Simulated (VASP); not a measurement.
# LaBi3 (Pm-3m) in VASP: further runs

Runs on LaBi3. Level: PBEsol. Tasks: single point.

Everything below comes from runs of VASP 6.6.1. Logs are shortened: lines on timing, memory, paths and dates and some standing lists are left out, and cuts for length are marked.

### 1 The cell of the first run

Symmetry: Pm-3m, No. 221, cubic system. Conventional cell: a = 5.012 Å, b = 5.012 Å, c = 5.012 Å, α = 90.00°, β = 90.00°, γ = 90.00°. La (site symmetry m-3m) has 12 Bi at 3.54 Å within 4.7 Å. Bi (site symmetry 4/mmm) has 4 La at 3.54 Å and 8 Bi at 3.54 Å within 4.7 Å.

### 2 Single point, PBEsol

Contents of INCAR:

```
PREC = Accurate
ENCUT = 500
EDIFF = 1E-6
ISMEAR = 0
SIGMA = 0.5
LREAL = False
LASPH = True
NELM = 200
ALGO = Normal
ISIF = 2
LWAVE = False
LCHARG = True
GGA = PS
LELF = True
LVHAR = True
NBANDS = 36
GGA_COMPAT = False
LMAXMIX = 6
```

Contents of KPOINTS:

```
regular mesh
0
Gamma
  5 5 5
```

Contents of POSCAR:

```
LaBi3
1.0
    5.0117600000      0.0000000000      0.0000000000
    0.0000000000      5.0117600000      0.0000000000
    0.0000000000      0.0000000000      5.0117600000
La Bi
1 3
Direct
    0.0000000000      0.0000000000      0.0000000000
    0.5000000000      0.0000000000      0.5000000000
    0.0000000000      0.5000000000      0.5000000000
    0.5000000000      0.5000000000      0.0000000000
```

Potentials or basis: VASP PAW PBE potentials, release 64 (La, Bi_d).

On the command line:

```
cat potpaw_PBE.64/La/POTCAR potpaw_PBE.64/Bi_d/POTCAR > POTCAR
mpirun -np 1 vasp_std > vasp.out
```

OUTCAR:

```text
PREC = Accurate
   ENCUT = 500
   EDIFF = 1E-6
   ISMEAR = 0
   LREAL = False
   LASPH = True
   NELM = 200
   ISIF = 2
   GGA = PS

 ion  position               nearest neighbor table
   1  0.000  0.000  0.000-   2 3.54   3 3.54   4 3.54   2 3.54   3 3.54   3 3.54   4 3.54   3 3.54
                             2 3.54   4 3.54   2 3.54   4 3.54
   2  0.500  0.000  0.500-   1 3.54   3 3.54   4 3.54   1 3.54   4 3.54   3 3.54   4 3.54   4 3.54
                             1 3.54   3 3.54   1 3.54   3 3.54
   3  0.000  0.500  0.500-   1 3.54   2 3.54   4 3.54   1 3.54   4 3.54   1 3.54   2 3.54   1 3.54
                             2 3.54   4 3.54   4 3.54   2 3.54
   4  0.500  0.500  0.000-   1 3.54   2 3.54   3 3.54   2 3.54   3 3.54   1 3.54   2 3.54   2 3.54
                             1 3.54   3 3.54   3 3.54   1 3.54

  LATTYP: Found a simple cubic cell.
 ALAT       =     5.0117600000

  Lattice vectors:

 A1 = (   5.0117600000,   0.0000000000,   0.0000000000)
 A2 = (   0.0000000000,   5.0117600000,   0.0000000000)
 A3 = (   0.0000000000,   0.0000000000,   5.0117600000)

Analysis of symmetry for initial positions (statically):
=====================================================================
 Subroutine PRICEL returns:
 Original cell was already a primitive cell.

 Routine SETGRP: Setting up the symmetry group for a
 simple cubic supercell.

 Subroutine GETGRP returns: Found 48 space group operations
 (whereof 48 operations were pure point group operations)
 out of a pool of 48 trial point group operations.

The static configuration has the point symmetry O_h .

Analysis of symmetry for dynamics (positions and initial velocities):
=====================================================================
 Subroutine PRICEL returns:
 Original cell was already a primitive cell.

 Routine SETGRP: Setting up the symmetry group for a
 simple cubic supercell.

 Subroutine GETGRP returns: Found 48 space group operations
 (whereof 48 operations were pure point group operations)
 out of a pool of 48 trial point group operations.

The dynamic configuration has the point symmetry O_h .

 Subroutine INISYM returns: Found 48 space group operations
 (whereof 48 operations are pure point group operations),
 and found     1 'primitive' translations

----------------------------------------------------------------------------------------

                                     Primitive cell

  volume of cell :     125.8841

  direct lattice vectors                    reciprocal lattice vectors
     5.011760000  0.000000000  0.000000000     0.199530704  0.000000000  0.000000000
     0.000000000  5.011760000  0.000000000     0.000000000  0.199530704  0.000000000
     0.000000000  0.000000000  5.011760000     0.000000000  0.000000000  0.199530704

  length of vectors
     5.011760000  5.011760000  5.011760000     0.199530704  0.199530704  0.199530704

  position of ions in fractional coordinates (direct lattice)
     0.000000000  0.000000000  0.000000000
     0.500000000  0.000000000  0.500000000
     0.000000000  0.500000000  0.500000000
     0.500000000  0.500000000  0.000000000

  ion indices of the primitive-cell ions
   primitive index   ion index
                 1           1
                 2           2
                 3           3
                 4           4

----------------------------------------------------------------------------------------

 KPOINTS: regular mesh

Automatic generation of k-mesh.
 Grid dimensions read from file:
 generate k-points for:    5    5    5

 Generating k-lattice:

  Cartesian coordinates                     Fractional coordinates (reciprocal lattice)
     0.039906141  0.000000000  0.000000000     0.200000000  0.000000000  0.000000000
     0.000000000  0.039906141  0.000000000     0.000000000  0.200000000  0.000000000
     0.000000000  0.000000000  0.039906141     0.000000000  0.000000000  0.200000000

  Length of vectors
     0.039906141  0.039906141  0.039906141

  Shift w.r.t. Gamma in fractional coordinates (k-lattice)
     0.000000000  0.000000000  0.000000000

 Subroutine IBZKPT returns following result:
 ===========================================

 Found     10 irreducible k-points:

 Following reciprocal coordinates:
            Coordinates               Weight
  0.000000  0.000000  0.000000      1.000000
  0.200000  0.000000  0.000000      6.000000
  0.400000  0.000000  0.000000      6.000000
  0.200000  0.200000  0.000000     12.000000
  0.400000  0.200000  0.000000     24.000000
  0.400000  0.400000  0.000000     12.000000
  0.200000  0.200000  0.200000      8.000000
  0.400000  0.200000  0.200000     24.000000
  0.400000  0.400000  0.200000     24.000000
  0.400000  0.400000  0.400000      8.000000
   k-points           NKPTS =     10   k-points in BZ     NKDIM =     10   number of bands    NBANDS=     36
   number of dos      NEDOS =    301   number of ions     NIONS =      4
   total plane-waves  NPLWV =  64000
   dimension x,y,z NGX =    40 NGY =   40 NGZ =   40
   dimension x,y,z NGXF=    80 NGYF=   80 NGZF=   80
   ions per type =               1   3
   NGX,Y,Z   is equivalent  to a cutoff of  13.27, 13.27, 13.27 a.u.
   NGXF,Y,Z  is equivalent  to a cutoff of  26.54, 26.54, 26.54 a.u.
 SYSTEM =  unknown system
   PREC   = accura    normal or accurate (medium, high low for compatibility)
   ISTART =      0    job   : 0-new  1-cont  2-samecut
   ICHARG =      2    charge: 1-file 2-atom 10-const
   ISPIN  =      1    spin polarized calculation?
   LNONCOLLINEAR =      F non collinear calculations
   LSORBIT =      F    spin-orbit coupling
   LASPH  =      T    aspherical Exc in radial PAW
   ENCUT  =  500.0 eV  36.75 Ry    6.06 a.u.   9.14  9.14  9.14*2*pi/ulx,y,z
   NELM   =    200;   NELMIN=  2; NELMDL= -5     # of ELM steps
   EDIFF  = 0.1E-05   stopping-criterion for ELM
   LREAL  =      F    real-space projection
   EDIFFG = 0.1E-04   stopping-criterion for IOM
   NSW    =      0    number of steps for IOM
   IBRION =     -1    ionic relax: 0-MD 1-quasi-New 2-CG
   NFREE  =      0    steps in history (QN), initial steepest desc. (CG)
   ISIF   =      2    stress and relaxation
   ISYM   =      2    0-nonsym 1-usesym 2-fastsym
   POTIM  = 0.5000    time-step for ionic-motion
   TEBEG  =    0.0;   TEEND  =   0.0 temperature during run
   PSTRESS=    0.0 pullay stress
   NELECT =      56.0000    total number of electrons
   NUPDOWN=      -1.0000    fix difference up-down
   EMIN   =  10.00;   EMAX   =-10.00  energy-range for DOS
   EFERMI =   0.00;   METHOD = LEGACY
   ISMEAR =     0;   SIGMA  =   0.50  broadening in eV -4-tet -1-fermi 0-gaus
   EFERMI_NEDOS =   21; number of points for ismear=-14 and -15
   IALGO  =     38    algorithm
   IMIX   =      4    mixing-type and parameters
     AMIX     =   0.40;   BMIX     =  1.00
     AMIX_MAG =   1.60;   BMIX_MAG =  1.00
  volume/ion in A,a.u.               =      31.47       212.38
  Fermi-wavevector in a.u.,A,eV,Ry     =   1.249723  2.361635 21.249696  1.561809
  Thomas-Fermi vector in A             =   2.383751
   LORBIT       =      0    0 simple, 1 ext, 2 COOP (PROOUT), +10 PAW based schemes
   GGA     = PS    functional components
   LHFCALC =     F    Hartree Fock is set to
   AEXX    =    0.0000 exact exchange contribution
   IVDW    =     0    specifies the selected vdW correction
   LEPSILON=     F    determine dielectric tensor
   LRPA    =     F    only Hartree local field effects (RPA)
 non-spin polarized calculation
 Gauss-broadening in eV      SIGMA  =   0.50
  energy-cutoff  :      500.00
  volume of cell :      125.88
 maximum number of plane-waves:      3205
 NGX is ok and might be reduce to    40
   NGX = 19   NGY = 19   NGZ = 19

 number of electron      56.0000020 magnetization

 Free energy of the ion-electron system (eV)
  ---------------------------------------------------
  ext. energy  EPLUGINS =         0.00000000
  ---------------------------------------------------
  free energy    TOTEN  =       -20.80018619 eV

  energy without entropy =      -20.52738551  energy(sigma->0) =      -20.66378585

 E-fermi :   8.1911     XC(G=0): -10.3667

 val. band max:        8.0624508034   @ k =   0.0000   0.0000   0.0000
 cond. band min:       8.2114864818   @ k =   0.4000   0.2000   0.0000
 fundamental gap:      0.1490356783
 Fermi energy:         8.1911273032

 k-point     1 :       0.0000    0.0000    0.0000
  band No.  band energies     occupation
      1     -24.9193      2.00000
      2     -14.5453      2.00000
      3     -14.5409      2.00000
      4     -14.5409      2.00000
      5     -14.5409      2.00000
      6     -14.4297      2.00000
[... 28 lines left out ...]
     35      10.0053      0.00000
     36      10.0657      0.00000

 k-point     2 :       0.2000    0.0000    0.0000
  band No.  band energies     occupation
      1     -24.9184      2.00000
      2     -14.5392      2.00000
      3     -14.5362      2.00000
      4     -14.5225      2.00000
      5     -14.5225      2.00000
      6     -14.4387      2.00000
[... 28 lines left out ...]
     35       9.9557      0.00000
     36      10.0792      0.00000

 k-point     3 :       0.4000    0.0000    0.0000
  band No.  band energies     occupation
      1     -24.9170      2.00000
      2     -14.5362      2.00000
      3     -14.5159      2.00000
      4     -14.4738      2.00000
      5     -14.4738      2.00000
      6     -14.4591      2.00000
[... 28 lines left out ...]
     35       9.9837      0.00000
     36      10.0148      0.00000

 k-point     4 :       0.2000    0.2000    0.0000
  band No.  band energies     occupation
      1     -24.9176      2.00000
      2     -14.5297      2.00000
      3     -14.5251      2.00000
      4     -14.5167      2.00000
      5     -14.5078      2.00000
      6     -14.4433      2.00000
[... 28 lines left out ...]
     35       9.9611      0.00000
     36      10.0999      0.00000

 k-point     5 :       0.4000    0.2000    0.0000
  band No.  band energies     occupation
      1     -24.9164      2.00000
      2     -14.5192      2.00000
      3     -14.5103      2.00000
      4     -14.4756      2.00000
      5     -14.4717      2.00000
      6     -14.4615      2.00000
[... 28 lines left out ...]
     35      10.0247      0.00000
     36      10.0684      0.00000

 k-point     6 :       0.4000    0.4000    0.0000
  band No.  band energies     occupation
      1     -24.9154      2.00000
      2     -14.4979      2.00000
      3     -14.4819      2.00000
      4     -14.4802      2.00000
      5     -14.4677      2.00000
      6     -14.4603      2.00000
[... 28 lines left out ...]
     35      10.0382      0.00000
     36      10.1083      0.00000

 k-point     7 :       0.2000    0.2000    0.2000
  band No.  band energies     occupation
      1     -24.9170      2.00000
      2     -14.5292      2.00000
      3     -14.5059      2.00000
      4     -14.5059      2.00000
      5     -14.5049      2.00000
      6     -14.4429      2.00000
[... 28 lines left out ...]
     35       9.9935      0.00000
     36      10.1463      0.00000

 k-point     8 :       0.4000    0.2000    0.2000
  band No.  band energies     occupation
      1     -24.9159      2.00000
      2     -14.5170      2.00000
      3     -14.4972      2.00000
      4     -14.4759      2.00000
      5     -14.4756      2.00000
      6     -14.4592      2.00000
[... 28 lines left out ...]
     35       9.9849      0.00000
     36      10.1953      0.00000

 k-point     9 :       0.4000    0.4000    0.2000
  band No.  band energies     occupation
      1     -24.9150      2.00000
      2     -14.5048      2.00000
      3     -14.4861      2.00000
      4     -14.4824      2.00000
      5     -14.4628      2.00000
      6     -14.4593      2.00000
[... 28 lines left out ...]
     35      10.0654      0.00000
     36      10.1177      0.00000

 k-point    10 :       0.4000    0.4000    0.4000
  band No.  band energies     occupation
      1     -24.9143      2.00000
      2     -14.5064      2.00000
      3     -14.4942      2.00000
      4     -14.4942      2.00000
      5     -14.4615      2.00000
      6     -14.4615      2.00000
[... 28 lines left out ...]
     35      10.1631      0.00000
     36      10.2906      0.00000

------------------------ aborting loop because EDIFF is reached ----------------------------------------

  FORCE on cell =-STRESS in cart. coord.  units (eV):
  Direction    XX          YY          ZZ          XY          YZ          ZX
  --------------------------------------------------------------------------------------
  -------------------------------------------------------------------------------------
  Total       -1.8528954     -1.8528954     -1.8528954      0.0000000     -0.0000000      0.0000000
  in kB      -23.5825457    -23.5825457    -23.5825457      0.0000000     -0.0000000      0.0000000
  external PRESSURE =     -23.5825457 kB  Pullay stress =       0.0000000 kB

 VOLUME and BASIS-vectors are now :
 -----------------------------------------------------------------------------
  energy-cutoff  :      500.00
  volume of cell :      125.88
      direct lattice vectors                 reciprocal lattice vectors
     5.011760000  0.000000000  0.000000000     0.199530704  0.000000000  0.000000000
     0.000000000  5.011760000  0.000000000     0.000000000  0.199530704  0.000000000
     0.000000000  0.000000000  5.011760000     0.000000000  0.000000000  0.199530704

 POSITION                                       TOTAL-FORCE (eV/Angst)
 -----------------------------------------------------------------------------------
      0.00000      0.00000      0.00000         0.000000      0.000000      0.000000
      2.50588      0.00000      2.50588         0.000000      0.000000      0.000000
      0.00000      2.50588      2.50588         0.000000      0.000000      0.000000
      2.50588      2.50588      0.00000         0.000000      0.000000      0.000000
 -----------------------------------------------------------------------------------
    total drift:                               -0.000000     -0.000000     -0.000000

  FREE ENERGIE OF THE ION-ELECTRON SYSTEM (eV)
  ---------------------------------------------------
  free  energy   TOTEN  =       -20.8001861869 eV

  energy  without entropy=      -20.5273855102  energy(sigma->0) =      -20.66378585
```

Run time: 52 s. Hardware: 1 thread of Intel Xeon Platinum 8259CL at 2.50GHz (Skylake/Cascade Lake), shared host; peak memory 0.26 GiB.

Results:

- Free energy: -20.8002 eV
- Pressure: -2.4 GPa
- Band gap on the k mesh: zero (bands 28 and 29 overlap by 1.52 eV)

Levels at points of the mesh, in eV from the Fermi level:
```tsv
k point	band 25	band 26	band 27	band 28	band 29	band 30	band 31	band 32
(0.00, 0.00, 0.00)	-3.42	-0.13	-0.13	-0.13	0.80	0.80	1.27	1.27
```

Caveat: so wide a smearing shifts energies and pressures; the PAW data sets were made with another functional, which shifts forces and pressure a little; spin-orbit coupling is left out, which moves the levels of the heavy elements.

### 3 Single point, PBEsol

Contents of INCAR:

```
PREC = Accurate ; ENCUT = 500
EDIFF = 1E-6 ; ISMEAR = 0
SIGMA = 0.3 ; LREAL = F
LASPH = T ; NELM = 200
ALGO = Normal ; ISIF = 2
LWAVE = F ; LCHARG = F
GGA = PS ; NBANDS = 36
GGA_COMPAT = F ; LMAXMIX = 6
```

KPOINTS is that of step 2.

POSCAR is that of step 2.

Potentials or basis: VASP PAW PBE potentials, release 64 (La, Bi_d).

On the command line:

```
cat potpaw_PBE.64/La/POTCAR potpaw_PBE.64/Bi_d/POTCAR > POTCAR
mpirun -np 1 vasp_std > vasp.out
```

OUTCAR:

```text
PREC = Accurate
   ENCUT = 500
   EDIFF = 1E-6
   ISMEAR = 0
   LREAL = F
   LASPH = T
   NELM = 200
   ISIF = 2
   GGA = PS

 ion  position               nearest neighbor table
   1  0.000  0.000  0.000-   2 3.54   3 3.54   4 3.54   2 3.54   3 3.54   3 3.54   4 3.54   3 3.54
                             2 3.54   4 3.54   2 3.54   4 3.54
   2  0.500  0.000  0.500-   1 3.54   3 3.54   4 3.54   1 3.54   4 3.54   3 3.54   4 3.54   4 3.54
                             1 3.54   3 3.54   1 3.54   3 3.54
   3  0.000  0.500  0.500-   1 3.54   2 3.54   4 3.54   1 3.54   4 3.54   1 3.54   2 3.54   1 3.54
                             2 3.54   4 3.54   4 3.54   2 3.54
   4  0.500  0.500  0.000-   1 3.54   2 3.54   3 3.54   2 3.54   3 3.54   1 3.54   2 3.54   2 3.54
                             1 3.54   3 3.54   3 3.54   1 3.54

  LATTYP: Found a simple cubic cell.
 ALAT       =     5.0117600000

  Lattice vectors:

 A1 = (   5.0117600000,   0.0000000000,   0.0000000000)
 A2 = (   0.0000000000,   5.0117600000,   0.0000000000)
 A3 = (   0.0000000000,   0.0000000000,   5.0117600000)

Analysis of symmetry for initial positions (statically):
=====================================================================
 Subroutine PRICEL returns:
[... 164 lines left out ...]
 cond. band min:       8.2080689946   @ k =   0.4000   0.2000   0.0000
 fundamental gap:      0.1517995746
 Fermi energy:         8.1834078152

 k-point     1 :       0.0000    0.0000    0.0000
  band No.  band energies     occupation
      1     -24.9455      2.00000
      2     -14.5417      2.00000
      3     -14.5380      2.00000
      4     -14.5380      2.00000
      5     -14.5380      2.00000
      6     -14.4264      2.00000
[... 379 lines left out ...]
     35      10.1344      0.00000
     36      10.2822      0.00000

------------------------ aborting loop because EDIFF is reached ----------------------------------------

  FORCE on cell =-STRESS in cart. coord.  units (eV):
  Direction    XX          YY          ZZ          XY          YZ          ZX
  --------------------------------------------------------------------------------------
  -------------------------------------------------------------------------------------
  Total       -1.9222631     -1.9222631     -1.9222631      0.0000000      0.0000000      0.0000000
  in kB      -24.4654162    -24.4654162    -24.4654162      0.0000000      0.0000000      0.0000000
  external PRESSURE =     -24.4654162 kB  Pullay stress =       0.0000000 kB

 VOLUME and BASIS-vectors are now :
 -----------------------------------------------------------------------------
  energy-cutoff  :      500.00
  volume of cell :      125.88
      direct lattice vectors                 reciprocal lattice vectors
     5.011760000  0.000000000  0.000000000     0.199530704  0.000000000  0.000000000
     0.000000000  5.011760000  0.000000000     0.000000000  0.199530704  0.000000000
     0.000000000  0.000000000  5.011760000     0.000000000  0.000000000  0.199530704

 POSITION                                       TOTAL-FORCE (eV/Angst)
 -----------------------------------------------------------------------------------
      0.00000      0.00000      0.00000         0.000000      0.000000      0.000000
      2.50588      0.00000      2.50588         0.000000      0.000000      0.000000
      0.00000      2.50588      2.50588         0.000000      0.000000      0.000000
      2.50588      2.50588      0.00000         0.000000      0.000000      0.000000
 -----------------------------------------------------------------------------------
    total drift:                               -0.000000     -0.000000     -0.000000

  FREE ENERGIE OF THE ION-ELECTRON SYSTEM (eV)
  ---------------------------------------------------
  free  energy   TOTEN  =       -20.7139818961 eV

  energy  without entropy=      -20.6162613583  energy(sigma->0) =      -20.66512163
```

Wall time 53 s (1 thread of Intel Xeon Platinum 8259CL at 2.50GHz (Skylake/Cascade Lake), shared host); peak memory 0.26 GiB.

Results:

```yaml
Free_energy: -20.7140 eV
Pressure: -2.4 GPa
Band_gap_on_the_k_mesh: zero (bands 28 and 29 overlap by 1.50 eV)
```

Caveat: so wide a smearing shifts energies and pressures; the PAW data sets were made with another functional, which shifts forces and pressure a little; spin-orbit coupling is left out, which moves the levels of the heavy elements.

(Part 1 of 2 ends here.)
